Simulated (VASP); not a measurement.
# BaAlSn (P-6m2) in VASP: single point with PBEsol

Aim: the single point of BaAlSn with PBEsol.

Everything below comes from runs of VASP 6.6.1. Logs are shortened: lines on timing, memory, paths and dates and some standing lists are left out, and cuts for length are marked.

**1. The cell of the first run**

Symmetry: P-6m2, No. 187, hexagonal system. The conventional cell has a = 4.697 Å, b = 4.697 Å, c = 5.177 Å, α = 90.00°, β = 90.00°, γ = 120.00°. Within 4.9 Å of Ba (site symmetry -6m2) lie 6 Al at 3.75 Å and 6 Sn at 3.75 Å and 6 Ba at 4.70 Å. Al (site symmetry -6m2) has 3 Sn at 2.71 Å within 3.6 Å. Sn (site symmetry -6m2) has 3 Al at 2.71 Å within 3.6 Å.

**2. Single point, PBEsol**

The input, INCAR:

```
  PREC = Accurate
  ENCUT = 500
  EDIFF = 1E-6
  ISMEAR = 1
  SIGMA = 0.05
  LREAL = F
  LASPH = T
  NELM = 120
  ALGO = Normal
  ISIF = 2
  LWAVE = F
  LCHARG = F
  GGA = PS
  NBANDS = 20
  GGA_COMPAT = F
```

The input, KPOINTS:

```
Automatic mesh
0
Gamma
  8 8 7
```

The input, POSCAR:

```
BaAlSn
1.0
    4.6965040000      0.0000000000      0.0000000000
   -2.3482520000      4.0672917730      0.0000000000
    0.0000000000      0.0000000000      5.1774440000
Ba Al Sn
1 1 1
Direct
    0.6666666667      0.3333333333      0.0000000000
    0.0000000000      0.0000000000      0.5000000000
    0.3333333333      0.6666666667      0.5000000000
```

Potentials or basis: VASP PAW PBE potentials, release 64 (Ba_sv, Al, Sn_d).

Started as:

```
cat potpaw_PBE.64/Ba_sv/POTCAR potpaw_PBE.64/Al/POTCAR potpaw_PBE.64/Sn_d/POTCAR > POTCAR
mpirun -np 1 vasp_std > vasp.out
```

OUTCAR:

```text
PREC = Accurate
   ENCUT = 500
   EDIFF = 1E-6
   ISMEAR = 1
   LREAL = F
   LASPH = T
   NELM = 120
   ISIF = 2
   GGA = PS

 ion  position               nearest neighbor table
   1  0.667  0.333  0.000-   3 3.75   3 3.75   2 3.75   2 3.75   3 3.75   3 3.75   2 3.75   2 3.75
                             2 3.75   2 3.75   3 3.75   3 3.75
   2  0.000  0.000  0.500-   3 2.71   3 2.71   3 2.71   1 3.75   1 3.75   1 3.75   1 3.75   1 3.75
                             1 3.75
   3  0.333  0.667  0.500-   2 2.71   2 2.71   2 2.71   1 3.75   1 3.75   1 3.75   1 3.75   1 3.75
                             1 3.75

  LATTYP: Found a hexagonal cell.
 ALAT       =     4.6965040000
 C/A-ratio  =     1.1024038306

  Lattice vectors:

 A1 = (   4.6965040000,   0.0000000000,   0.0000000000)
 A2 = (  -2.3482520000,   4.0672917730,   0.0000000000)
 A3 = (   0.0000000000,   0.0000000000,   5.1774440000)

Analysis of symmetry for initial positions (statically):
=====================================================================
 Subroutine PRICEL returns:
 Original cell was already a primitive cell.

 Routine SETGRP: Setting up the symmetry group for a
 hexagonal supercell.

 Subroutine GETGRP returns: Found 12 space group operations
 (whereof 12 operations were pure point group operations)
 out of a pool of 24 trial point group operations.

The static configuration has the point symmetry D_3h.

Analysis of symmetry for dynamics (positions and initial velocities):
=====================================================================
 Subroutine PRICEL returns:
 Original cell was already a primitive cell.

 Routine SETGRP: Setting up the symmetry group for a
 hexagonal supercell.

 Subroutine GETGRP returns: Found 12 space group operations
 (whereof 12 operations were pure point group operations)
 out of a pool of 24 trial point group operations.

The dynamic configuration has the point symmetry D_3h.

 Subroutine INISYM returns: Found 12 space group operations
 (whereof 12 operations are pure point group operations),
 and found     1 'primitive' translations

----------------------------------------------------------------------------------------

                                     Primitive cell

  volume of cell :      98.8998

  direct lattice vectors                    reciprocal lattice vectors
     4.696504000  0.000000000  0.000000000     0.212924337  0.122931923  0.000000000
    -2.348252000  4.067291773  0.000000000     0.000000000  0.245863846  0.000000000
     0.000000000  0.000000000  5.177444000     0.000000000  0.000000000  0.193145498

  length of vectors
     4.696504000  4.696504000  5.177444000     0.245863846  0.245863846  0.193145498

  position of ions in fractional coordinates (direct lattice)
     0.666666667  0.333333333  0.000000000
     0.000000000  0.000000000  0.500000000
     0.333333333  0.666666667  0.500000000

  ion indices of the primitive-cell ions
   primitive index   ion index
                 1           1
                 2           2
                 3           3

----------------------------------------------------------------------------------------

 KPOINTS: Automatic mesh

Automatic generation of k-mesh.
 Grid dimensions read from file:
 generate k-points for:    8    8    7

 Generating k-lattice:

  Cartesian coordinates                     Fractional coordinates (reciprocal lattice)
     0.026615542  0.015366490  0.000000000     0.125000000  0.000000000  0.000000000
     0.000000000  0.030732981  0.000000000     0.000000000  0.125000000  0.000000000
     0.000000000  0.000000000  0.027592214     0.000000000  0.000000000  0.142857143

  Length of vectors
     0.030732981  0.030732981  0.027592214

  Shift w.r.t. Gamma in fractional coordinates (k-lattice)
     0.000000000  0.000000000  0.000000000

 Subroutine IBZKPT returns following result:
 ===========================================

 Found     40 irreducible k-points:

 Following reciprocal coordinates:
            Coordinates               Weight
  0.000000  0.000000  0.000000      1.000000
  0.125000  0.000000  0.000000      6.000000
  0.250000  0.000000  0.000000      6.000000
  0.375000  0.000000  0.000000      6.000000
  0.500000  0.000000  0.000000      3.000000
  0.125000  0.125000  0.000000      6.000000
[... 16 lines left out ...]
  0.250000  0.000000  0.285714     12.000000
  0.375000  0.000000  0.285714     12.000000
 [... further k-points ...]
   k-points           NKPTS =     40   k-points in BZ     NKDIM =     40   number of bands    NBANDS=     20
   number of dos      NEDOS =    301   number of ions     NIONS =      3
   total plane-waves  NPLWV =  51840
   dimension x,y,z NGX =    36 NGY =   36 NGZ =   40
   dimension x,y,z NGXF=    72 NGYF=   72 NGZF=   80
   ions per type =               1   1   1
   NGX,Y,Z   is equivalent  to a cutoff of  12.74, 12.74, 12.84 a.u.
   NGXF,Y,Z  is equivalent  to a cutoff of  25.49, 25.49, 25.69 a.u.
 SYSTEM =  unknown system
   PREC   = accura    normal or accurate (medium, high low for compatibility)
   ISTART =      0    job   : 0-new  1-cont  2-samecut
   ICHARG =      2    charge: 1-file 2-atom 10-const
   ISPIN  =      1    spin polarized calculation?
   LNONCOLLINEAR =      F non collinear calculations
   LSORBIT =      F    spin-orbit coupling
   LASPH  =      T    aspherical Exc in radial PAW
   ENCUT  =  500.0 eV  36.75 Ry    6.06 a.u.   8.56  8.56  9.44*2*pi/ulx,y,z
   NELM   =    120;   NELMIN=  2; NELMDL= -5     # of ELM steps
   EDIFF  = 0.1E-05   stopping-criterion for ELM
   LREAL  =      F    real-space projection
   EDIFFG = 0.1E-04   stopping-criterion for IOM
   NSW    =      0    number of steps for IOM
   IBRION =     -1    ionic relax: 0-MD 1-quasi-New 2-CG
   NFREE  =      0    steps in history (QN), initial steepest desc. (CG)
   ISIF   =      2    stress and relaxation
   ISYM   =      2    0-nonsym 1-usesym 2-fastsym
   POTIM  = 0.5000    time-step for ionic-motion
   TEBEG  =    0.0;   TEEND  =   0.0 temperature during run
   PSTRESS=    0.0 pullay stress
   NELECT =      27.0000    total number of electrons
   NUPDOWN=      -1.0000    fix difference up-down
   EMIN   =  10.00;   EMAX   =-10.00  energy-range for DOS
   EFERMI =   0.00;   METHOD = LEGACY
   ISMEAR =     1;   SIGMA  =   0.05  broadening in eV -4-tet -1-fermi 0-gaus
   EFERMI_NEDOS =   21; number of points for ismear=-14 and -15
   IALGO  =     38    algorithm
   IMIX   =      4    mixing-type and parameters
     AMIX     =   0.40;   BMIX     =  1.00
     AMIX_MAG =   1.60;   BMIX_MAG =  1.00
  volume/ion in A,a.u.               =      32.97       222.47
  Fermi-wavevector in a.u.,A,eV,Ry     =   1.062016  2.006919 15.345703  1.127877
  Thomas-Fermi vector in A             =   2.197452
   LORBIT       =      0    0 simple, 1 ext, 2 COOP (PROOUT), +10 PAW based schemes
   GGA     = PS    functional components
   LHFCALC =     F    Hartree Fock is set to
   AEXX    =    0.0000 exact exchange contribution
   IVDW    =     0    specifies the selected vdW correction
   LEPSILON=     F    determine dielectric tensor
   LRPA    =     F    only Hartree local field effects (RPA)
 non-spin polarized calculation
 Methfessel and Paxton  Order N= 1 SIGMA  =   0.05
  energy-cutoff  :      500.00
  volume of cell :       98.90
 maximum number of plane-waves:      2557
 NGX is ok and might be reduce to    36
   NGX = 17   NGY = 17   NGZ = 19

 number of electron      27.0000002 magnetization

 Free energy of the ion-electron system (eV)
  ---------------------------------------------------
  ext. energy  EPLUGINS =         0.00000000
  ---------------------------------------------------
  free energy    TOTEN  =       -11.88335583 eV

  energy without entropy =      -11.88308979  energy(sigma->0) =      -11.88326715

 E-fermi :   4.2933     XC(G=0):  -9.0408

 val. band max:        4.2819733828   @ k =   0.3750   0.1250   0.1429
 cond. band min:       4.3143746485   @ k =   0.1250   0.0000   0.0000
 fundamental gap:      0.0324012657
 Fermi energy:         4.2932650635

 k-point     1 :       0.0000    0.0000    0.0000
  band No.  band energies     occupation
      1     -23.7546      2.00000
      2     -16.8478      2.00000
      3     -16.8478      2.00000
      4     -16.7939      2.00000
      5     -16.7833      2.00000
      6     -16.7833      2.00000
[... 12 lines left out ...]
     19       7.5984      0.00000
     20       7.9631      0.00000

 k-point     2 :       0.1250    0.0000    0.0000
  band No.  band energies     occupation
      1     -23.7523      2.00000
      2     -16.8479      2.00000
      3     -16.8467      2.00000
      4     -16.7932      2.00000
      5     -16.7838      2.00000
      6     -16.7834      2.00000
[... 12 lines left out ...]
     19       7.5284      0.00000
     20       7.8101      0.00000

 k-point     3 :       0.2500    0.0000    0.0000
  band No.  band energies     occupation
      1     -23.7467      2.00000
      2     -16.8482      2.00000
      3     -16.8440      2.00000
      4     -16.7915      2.00000
      5     -16.7850      2.00000
      6     -16.7837      2.00000
[... 12 lines left out ...]
     19       7.3396      0.00000
     20       7.7665      0.00000

 k-point     4 :       0.3750    0.0000    0.0000
  band No.  band energies     occupation
      1     -23.7412      2.00000
      2     -16.8485      2.00000
      3     -16.8414      2.00000
      4     -16.7897      2.00000
      5     -16.7863      2.00000
      6     -16.7839      2.00000
[... 429 lines left out ...]
 k-point    23 :       0.2500    0.0000    0.2857
  band No.  band energies     occupation
      1     -23.7452      2.00000
      2     -16.8483      2.00000
      3     -16.8440      2.00000
      4     -16.7906      2.00000
      5     -16.7848      2.00000
      6     -16.7842      2.00000
[... 12 lines left out ...]
     19       8.1050      0.00000
     20       8.3594      0.00000

 k-point    24 :       0.3750    0.0000    0.2857
  band No.  band energies     occupation
      1     -23.7398      2.00000
      2     -16.8488      2.00000
      3     -16.8413      2.00000
      4     -16.7888      2.00000
      5     -16.7855      2.00000
      6     -16.7845      2.00000
[... 12 lines left out ...]
     19       8.7417      0.00000
     20       9.5935      0.00000

 [... further k-points ...]

------------------------ aborting loop because EDIFF is reached ----------------------------------------

  FORCE on cell =-STRESS in cart. coord.  units (eV):
  Direction    XX          YY          ZZ          XY          YZ          ZX
  --------------------------------------------------------------------------------------
  -------------------------------------------------------------------------------------
  Total       -1.1835274     -1.1835274     -0.9681103      0.0000000      0.0000000      0.0000000
  in kB      -19.1731495    -19.1731495    -15.6833912      0.0000000      0.0000000      0.0000000
  external PRESSURE =     -18.0098967 kB  Pullay stress =       0.0000000 kB

 VOLUME and BASIS-vectors are now :
 -----------------------------------------------------------------------------
  energy-cutoff  :      500.00
  volume of cell :       98.90
      direct lattice vectors                 reciprocal lattice vectors
     4.696504000  0.000000000  0.000000000     0.212924337  0.122931923  0.000000000
    -2.348252000  4.067291773  0.000000000     0.000000000  0.245863846  0.000000000
     0.000000000  0.000000000  5.177444000     0.000000000  0.000000000  0.193145498

 POSITION                                       TOTAL-FORCE (eV/Angst)
 -----------------------------------------------------------------------------------
      2.34825      1.35576      0.00000        -0.000000      0.000000      0.000000
      0.00000      0.00000      2.58872         0.000000     -0.000000      0.000000
     -0.00000      2.71153      2.58872        -0.000000      0.000000      0.000000
 -----------------------------------------------------------------------------------
    total drift:                                0.000001     -0.000000     -0.000000

  FREE ENERGIE OF THE ION-ELECTRON SYSTEM (eV)
  ---------------------------------------------------
  free  energy   TOTEN  =       -11.8833558307 eV

  energy  without entropy=      -11.8830897870  energy(sigma->0) =      -11.88326715
```

It took 65 s on 1 thread of Intel Xeon Platinum 8375C at 2.90GHz (Ice Lake), shared host; peak memory 0.27 GiB.

What came out:

| Item | Value |
| --- | --- |
| Free energy | -11.8834 eV |
| Pressure | -1.8 GPa |
| Band gap on the k mesh | zero (an odd number of electrons rules out a gap without spin polarisation) |

Levels at points of the mesh, in eV from the Fermi level:
```
           k point  band 12  band 13  band 14  band 15  band 16  band 17
(0.00, 0.00, 0.00)    -1.17    -1.16    -0.44     0.06     2.46     2.46
(0.50, 0.00, 0.00)    -1.82    -1.33    -0.63     1.43     2.32     2.53
```

Caveat: the PAW data sets were made with another functional, which shifts forces and pressure a little; spin-orbit coupling is left out, which moves the levels of the heavy elements.
